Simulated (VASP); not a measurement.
A run of VASP 6.6.1 is set up as follows.

POSCAR

```
ZnSe
1.0
    0.0000000000      2.8331845200      2.8331845200
    2.8331845200      0.0000000000      2.8331845200
    2.8331845200      2.8331845200      0.0000000000
Zn Se
1 1
Direct
    0.0000000000      0.0000000000      0.0000000000
    0.2500000000      0.2500000000      0.2500000000
```

Contents of INCAR.step1:

```
SYSTEM = ZnSe
PREC     = Accurate       ! precision mode
ENCUT    = 520            ! plane-wave cutoff, eV
ISMEAR   = -1             ! smearing method
SIGMA    = 0.02           ! smearing width, eV
LREAL    = .FALSE.        ! projectors in reciprocal space
LASPH    = .TRUE.         ! aspherical terms in the spheres
NELM     = 60             ! most SCF steps
GGA      = PE             ! functional
ALGO     = Normal         ! electronic algorithm
EDIFF    = 1E-4           ! SCF threshold, eV
LWAVE    = .TRUE.         ! write WAVECAR
LCHARG   = .FALSE.        ! write CHGCAR
```

File INCAR.step2:

```
SYSTEM = ZnSe
PREC     = Accurate       ! precision mode
ENCUT    = 520            ! plane-wave cutoff, eV
EDIFF    = 1E-6           ! SCF threshold, eV
ISMEAR   = -1             ! smearing method
SIGMA    = 0.02           ! smearing width, eV
LREAL    = .FALSE.        ! projectors in reciprocal space
LASPH    = .TRUE.         ! aspherical terms in the spheres
NELM     = 60             ! most SCF steps
ALGO     = Normal         ! electronic algorithm
ISIF     = 2              ! what is computed and relaxed
LWAVE    = .FALSE.        ! write WAVECAR
LCHARG   = .FALSE.        ! write CHGCAR
METAGGA  = R2SCAN         ! meta-GGA
LMIXTAU  = .TRUE.       
IBRION   = 2              ! ionic algorithm
NSW      = 50             ! ionic steps
EDIFFG   = -0.01          ! ionic threshold
ISTART   = 1
```

The input KPOINTS:

```
Automatic mesh
0
G
  8 8 8
  0 0 0
```

Potentials or basis: VASP PAW PBE potentials, release 64 (Zn, Se).

Run with:

```sh
$ cat potpaw_PBE.64/Zn/POTCAR potpaw_PBE.64/Se/POTCAR > POTCAR
$ cp INCAR.step1 INCAR
$ mpirun -np 1 vasp_std > vasp.out
$ cp INCAR.step2 INCAR
$ mpirun -np 1 vasp_std > vasp.out
```

Question: What does it give for the band gap on the k mesh?

Answer: 1.87 eV.

Final structure:
```xyz
2
Lattice="0.0000 2.8332 2.8332 2.8332 0.0000 2.8332 2.8332 2.8332 0.0000" Properties=species:S:1:pos:R:3 pbc="T T T"
Zn    0.0000    0.0000    0.0000
Se    1.4166    1.4166    1.4166
```

Caveat: the relaxation stopped at its first step, so nothing moved.

**The experiment to reproduce.**

From “Alloy Disordering Effects on the Thermal Conductivity and Energy Gap Temperature Dependence of Cd1−xZnxSe Ternary Crystals Grown by the Bridgman Method”, 2023, pmc:10253836, for a bulk crystal of ZnSe at 300 K: band gap 2.695 ± 0.003 eV (an exciton energy, a little under the gap).

A measured gap of ZnSe is 2.695 eV (an exciton energy, a little under the gap; 300 K; “Alloy Disordering Effects on the Thermal Conductivity and Energy Gap Temperature Dependence of Cd1−xZnxSe Ternary Crystals Grown by the Bridgman Method”, 2023, pmc:10253836); the calculated 1.87 eV misses it by -0.83 eV. Spin-orbit coupling on Se is left out. The value is that of r2SCAN, without temperature or zero-point motion.

Time and hardware: the r2SCAN relaxation behind this (2 atoms in its input) needed 41 s of wall time on one MPI rank of Intel Xeon 6975P-C (Granite Rapids). The host was shared, so the time is rough.
